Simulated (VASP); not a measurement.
# ZrCd (P4/nmm) in VASP: notebook

The runs below take ZrCd through single point, with PBEsol.

Program: VASP 6.6.1. These are calculated values, not measurements. Logs are shortened: lines on timing, memory, paths and dates and some standing lists are left out, and cuts for length are marked.

**1. The cell of the first run**

Symmetry: P4/nmm, No. 129, tetragonal system. Conventional cell: a = 3.102 Å, b = 3.102 Å, c = 8.977 Å, α = 90.00°, β = 90.00°, γ = 90.00°. Within 4.1 Å of Zr (site symmetry 4mm) lie 8 Zr at 3.10 to 3.16 Å and 4 Cd at 3.16 Å. Cd (site symmetry 4mm) has 8 Cd at 3.07 to 3.10 Å and 4 Zr at 3.16 Å within 4.0 Å.

**2. Single point, PBEsol**

The input, INCAR:

```
PREC = Accurate
ENCUT = 630
EDIFF = 1E-6
ISMEAR = -1
SIGMA = 0.1
LREAL = False
LASPH = True
NELM = 120
ALGO = Normal
ISIF = 2
LWAVE = False
LCHARG = False
GGA = PS
NBANDS = 40
GGA_COMPAT = False
```

The input, KPOINTS:

```
Automatic mesh
0
Gamma
  7 7 3
```

The input, POSCAR:

```
ZrCd
1.0
    3.1020865425      0.0000000000      0.0000000000
    0.0000000000      3.1020865425      0.0000000000
    0.0000000000      0.0000000000      8.9772520680
Zr Cd
2 2
Direct
    0.0000000000      0.5000000000      0.8734956670
    0.5000000000      0.0000000000      0.1265043330
    0.0000000000      0.5000000000      0.3804755567
    0.5000000000      0.0000000000      0.6195244433
```

Potentials or basis: VASP PAW PBE potentials, release 64 (Zr_sv, Cd_sv_GW).

The run is started by

```bash
> cat potpaw_PBE.64/Zr_sv/POTCAR potpaw_PBE.64/Cd_sv_GW/POTCAR > POTCAR
> mpirun -np 1 vasp_std > vasp.out
```

OUTCAR:

```text
PREC = Accurate
   ENCUT = 630
   EDIFF = 1E-6
   ISMEAR = -1
   LREAL = False
   LASPH = True
   NELM = 120
   ISIF = 2
   GGA = PS

 ion  position               nearest neighbor table
   1  0.000  0.500  0.873-   2 3.16   2 3.16   2 3.16   2 3.16   4 3.16   4 3.16   4 3.16   4 3.16

   2  0.500  0.000  0.127-   1 3.16   1 3.16   1 3.16   1 3.16   3 3.16   3 3.16   3 3.16   3 3.16

   3  0.000  0.500  0.380-   2 3.16   2 3.16   2 3.16   2 3.16
   4  0.500  0.000  0.620-   1 3.16   1 3.16   1 3.16   1 3.16

  LATTYP: Found a simple tetragonal cell.
 ALAT       =     3.1020865425
 C/A-ratio  =     2.8939399159

  Lattice vectors:

 A1 = (   3.1020865425,   0.0000000000,   0.0000000000)
 A2 = (   0.0000000000,   3.1020865425,   0.0000000000)
 A3 = (   0.0000000000,   0.0000000000,   8.9772520680)

Analysis of symmetry for initial positions (statically):
=====================================================================
 Subroutine PRICEL returns:
 Original cell was already a primitive cell.

 Routine SETGRP: Setting up the symmetry group for a
 simple tetragonal supercell.

 Subroutine GETGRP returns: Found 16 space group operations
 (whereof  8 operations were pure point group operations)
 out of a pool of 16 trial point group operations.

The static configuration has the point symmetry D_2d.
 The point group associated with its full space group is D_4h.

Analysis of symmetry for dynamics (positions and initial velocities):
=====================================================================
 Subroutine PRICEL returns:
 Original cell was already a primitive cell.

 Routine SETGRP: Setting up the symmetry group for a
 simple tetragonal supercell.

 Subroutine GETGRP returns: Found 16 space group operations
 (whereof  8 operations were pure point group operations)
 out of a pool of 16 trial point group operations.

The dynamic configuration has the point symmetry D_2d.
 The point group associated with its full space group is D_4h.

 Subroutine INISYM returns: Found 16 space group operations
 (whereof  8 operations are pure point group operations),
 and found     1 'primitive' translations

----------------------------------------------------------------------------------------

                                     Primitive cell

  volume of cell :      86.3876

  direct lattice vectors                    reciprocal lattice vectors
     3.102086542  0.000000000  0.000000000     0.322363669  0.000000000  0.000000000
     0.000000000  3.102086542  0.000000000     0.000000000  0.322363669  0.000000000
     0.000000000  0.000000000  8.977252068     0.000000000  0.000000000  0.111392661

  length of vectors
     3.102086542  3.102086542  8.977252068     0.322363669  0.322363669  0.111392661

  position of ions in fractional coordinates (direct lattice)
     0.000000000  0.500000000  0.873495667
     0.500000000  0.000000000  0.126504333
     0.000000000  0.500000000  0.380475557
     0.500000000  0.000000000  0.619524443

  ion indices of the primitive-cell ions
   primitive index   ion index
                 1           1
                 2           2
                 3           3
                 4           4

----------------------------------------------------------------------------------------

 KPOINTS: Automatic mesh

Automatic generation of k-mesh.
 Grid dimensions read from file:
 generate k-points for:    7    7    3

 Generating k-lattice:

  Cartesian coordinates                     Fractional coordinates (reciprocal lattice)
     0.046051953  0.000000000  0.000000000     0.142857143  0.000000000  0.000000000
     0.000000000  0.046051953  0.000000000     0.000000000  0.142857143  0.000000000
     0.000000000  0.000000000  0.037130887     0.000000000  0.000000000  0.333333333

  Length of vectors
     0.046051953  0.046051953  0.037130887

  Shift w.r.t. Gamma in fractional coordinates (k-lattice)
     0.000000000  0.000000000  0.000000000

 Subroutine IBZKPT returns following result:
 ===========================================

 Found     20 irreducible k-points:

 Following reciprocal coordinates:
            Coordinates               Weight
  0.000000  0.000000  0.000000      1.000000
  0.142857  0.000000  0.000000      4.000000
  0.285714  0.000000  0.000000      4.000000
  0.428571  0.000000  0.000000      4.000000
  0.142857  0.142857  0.000000      4.000000
  0.285714  0.142857  0.000000      8.000000
[... 12 lines left out ...]
  0.428571  0.285714  0.333333     16.000000
  0.428571  0.428571  0.333333      8.000000
   k-points           NKPTS =     20   k-points in BZ     NKDIM =     20   number of bands    NBANDS=     40
   number of dos      NEDOS =    301   number of ions     NIONS =      4
   total plane-waves  NPLWV =  62720
   dimension x,y,z NGX =    28 NGY =   28 NGZ =   80
   dimension x,y,z NGXF=    56 NGYF=   56 NGZF=  160
   ions per type =               2   2
   NGX,Y,Z   is equivalent  to a cutoff of  15.01, 15.01, 14.81 a.u.
   NGXF,Y,Z  is equivalent  to a cutoff of  30.01, 30.01, 29.63 a.u.
 SYSTEM =  unknown system
   PREC   = accura    normal or accurate (medium, high low for compatibility)
   ISTART =      0    job   : 0-new  1-cont  2-samecut
   ICHARG =      2    charge: 1-file 2-atom 10-const
   ISPIN  =      1    spin polarized calculation?
   LNONCOLLINEAR =      F non collinear calculations
   LSORBIT =      F    spin-orbit coupling
   LASPH  =      T    aspherical Exc in radial PAW
   ENCUT  =  630.0 eV  46.30 Ry    6.80 a.u.   6.35  6.35 18.37*2*pi/ulx,y,z
   NELM   =    120;   NELMIN=  2; NELMDL= -5     # of ELM steps
   EDIFF  = 0.1E-05   stopping-criterion for ELM
   LREAL  =      F    real-space projection
   EDIFFG = 0.1E-04   stopping-criterion for IOM
   NSW    =      0    number of steps for IOM
   IBRION =     -1    ionic relax: 0-MD 1-quasi-New 2-CG
   NFREE  =      0    steps in history (QN), initial steepest desc. (CG)
   ISIF   =      2    stress and relaxation
   ISYM   =      2    0-nonsym 1-usesym 2-fastsym
   POTIM  = 0.5000    time-step for ionic-motion
   TEBEG  =    0.0;   TEEND  =   0.0 temperature during run
   PSTRESS=    0.0 pullay stress
   NELECT =      64.0000    total number of electrons
   NUPDOWN=      -1.0000    fix difference up-down
   EMIN   =  10.00;   EMAX   =-10.00  energy-range for DOS
   EFERMI =   0.00;   METHOD = LEGACY
   ISMEAR =    -1;   SIGMA  =   0.10  broadening in eV -4-tet -1-fermi 0-gaus
   EFERMI_NEDOS =   21; number of points for ismear=-14 and -15
   IALGO  =     38    algorithm
   IMIX   =      4    mixing-type and parameters
     AMIX     =   0.40;   BMIX     =  1.00
     AMIX_MAG =   1.60;   BMIX_MAG =  1.00
  volume/ion in A,a.u.               =      21.60       145.74
  Fermi-wavevector in a.u.,A,eV,Ry     =   1.481327  2.799303 29.855687  2.194331
  Thomas-Fermi vector in A             =   2.595251
   LORBIT       =      0    0 simple, 1 ext, 2 COOP (PROOUT), +10 PAW based schemes
   GGA     = PS    functional components
   LHFCALC =     F    Hartree Fock is set to
   AEXX    =    0.0000 exact exchange contribution
   IVDW    =     0    specifies the selected vdW correction
   LEPSILON=     F    determine dielectric tensor
   LRPA    =     F    only Hartree local field effects (RPA)
 non-spin polarized calculation
  energy-cutoff  :      630.00
  volume of cell :       86.39
 maximum number of plane-waves:      3125
 NGX is ok and might be reduce to    28
   NGX = 13   NGY = 13   NGZ = 37

 number of electron      63.9999993 magnetization

 Free energy of the ion-electron system (eV)
  ---------------------------------------------------
  ext. energy  EPLUGINS =         0.00000000
  ---------------------------------------------------
  free energy    TOTEN  =       -21.30822474 eV

  energy without entropy =      -21.20771888  energy(sigma->0) =      -21.25797181

 E-fermi :   7.9066     XC(G=0): -11.5439

 val. band max:        7.9045373680   @ k =   0.4286   0.1429   0.3333
 cond. band min:       7.9406836796   @ k =   0.4286   0.0000   0.0000
 fundamental gap:      0.0361463116
 Fermi energy:         7.9066206161

 k-point     1 :       0.0000    0.0000    0.0000
  band No.  band energies     occupation
      1     -94.8378      2.00000
      2     -94.8352      2.00000
      3     -55.9067      2.00000
      4     -55.8958      2.00000
      5     -55.8958      2.00000
      6     -55.8861      2.00000
[... 32 lines left out ...]
     39      12.0967      0.00000
     40      12.9303      0.00000

 k-point     2 :       0.1429    0.0000    0.0000
  band No.  band energies     occupation
      1     -94.8374      2.00000
      2     -94.8351      2.00000
      3     -55.9064      2.00000
      4     -55.9004      2.00000
      5     -55.8950      2.00000
      6     -55.8895      2.00000
[... 32 lines left out ...]
     39      12.4296      0.00000
     40      12.6931      0.00000

 k-point     3 :       0.2857    0.0000    0.0000
  band No.  band energies     occupation
      1     -94.8366      2.00000
      2     -94.8350      2.00000
      3     -55.9094      2.00000
      4     -55.9085      2.00000
      5     -55.8940      2.00000
      6     -55.8931      2.00000
[... 32 lines left out ...]
     39      11.5709      0.00000
     40      12.4637      0.00000

 k-point     4 :       0.4286    0.0000    0.0000
  band No.  band energies     occupation
      1     -94.8358      2.00000
      2     -94.8352      2.00000
      3     -55.9156      2.00000
      4     -55.9146      2.00000
      5     -55.8921      2.00000
      6     -55.8906      2.00000
[... 32 lines left out ...]
     39      11.7368      0.00000
     40      12.1899      0.00000
[... 600 lines left out ...]
     39      11.6663      0.00000
     40      12.3829      0.00000

 k-point    19 :       0.4286    0.2857    0.3333
  band No.  band energies     occupation
      1     -94.8350      2.00000
      2     -94.8346      2.00000
      3     -55.9142      2.00000
      4     -55.9137      2.00000
      5     -55.9018      2.00000
      6     -55.8993      2.00000
[... 32 lines left out ...]
     39      12.4162      0.00000
     40      13.2461      0.00000

 k-point    20 :       0.4286    0.4286    0.3333
  band No.  band energies     occupation
      1     -94.8345      2.00000
      2     -94.8344      2.00000
      3     -55.9161      2.00000
      4     -55.9160      2.00000
      5     -55.9040      2.00000
      6     -55.9028      2.00000
[... 32 lines left out ...]
     39      12.1150      0.00000
     40      12.3172      0.00000

------------------------ aborting loop because EDIFF is reached ----------------------------------------

  FORCE on cell =-STRESS in cart. coord.  units (eV):
  Direction    XX          YY          ZZ          XY          YZ          ZX
  --------------------------------------------------------------------------------------
  -------------------------------------------------------------------------------------
  Total       -1.1095861     -1.1095861     -1.1195692      0.0000000      0.0000000      0.0000000
  in kB      -20.5788142    -20.5788142    -20.7639641      0.0000000      0.0000000      0.0000000
  external PRESSURE =     -20.6405309 kB  Pullay stress =       0.0000000 kB

 VOLUME and BASIS-vectors are now :
 -----------------------------------------------------------------------------
  energy-cutoff  :      630.00
  volume of cell :       86.39
      direct lattice vectors                 reciprocal lattice vectors
     3.102086542  0.000000000  0.000000000     0.322363669  0.000000000  0.000000000
     0.000000000  3.102086542  0.000000000     0.000000000  0.322363669  0.000000000
     0.000000000  0.000000000  8.977252068     0.000000000  0.000000000  0.111392661

 POSITION                                       TOTAL-FORCE (eV/Angst)
 -----------------------------------------------------------------------------------
      0.00000      1.55104      7.84159         0.000000      0.000000     -0.002946
      1.55104      0.00000      1.13566         0.000000     -0.000000      0.002946
      0.00000      1.55104      3.41562        -0.000000      0.000000      0.003752
      1.55104      0.00000      5.56163         0.000000     -0.000000     -0.003752
 -----------------------------------------------------------------------------------
    total drift:                                0.000000     -0.000000     -0.000000

  FREE ENERGIE OF THE ION-ELECTRON SYSTEM (eV)
  ---------------------------------------------------
  free  energy   TOTEN  =       -21.3082247362 eV

  energy  without entropy=      -21.2077188799  energy(sigma->0) =      -21.25797181
```

It took 56 s on 1 thread of Intel Xeon 6975P-C (Granite Rapids), shared host; peak memory 0.29 GiB.

Results:

```
Free energy            : -21.3082 eV
Pressure               : -2.1 GPa
Largest force          : 0.004 eV/Å
Band gap on the k mesh : zero (bands 32 and 33 overlap by 0.35 eV)
```

Forces in eV/Å, atoms in the order of the input:
```
Zr   0.000  0.000 -0.003
Zr   0.000  0.000  0.003
Cd   0.000  0.000  0.004
Cd   0.000  0.000 -0.004
```

Levels at points of the mesh, in eV from the Fermi level:
```tsv
k point	band 28	band 29	band 30	band 31	band 32	band 33	band 34	band 35	band 36	band 37
(0.00, 0.00, 0.00)	-5.23	-4.31	-2.02	-1.73	-0.28	0.82	1.88	1.88	1.95	4.06
```

Caveat: the PAW data sets were made with another functional, which shifts forces and pressure a little.

(Continued in part 2 of 2.)

The gap in the log of VASP goes by the Fermi energy; the results here count the filled bands.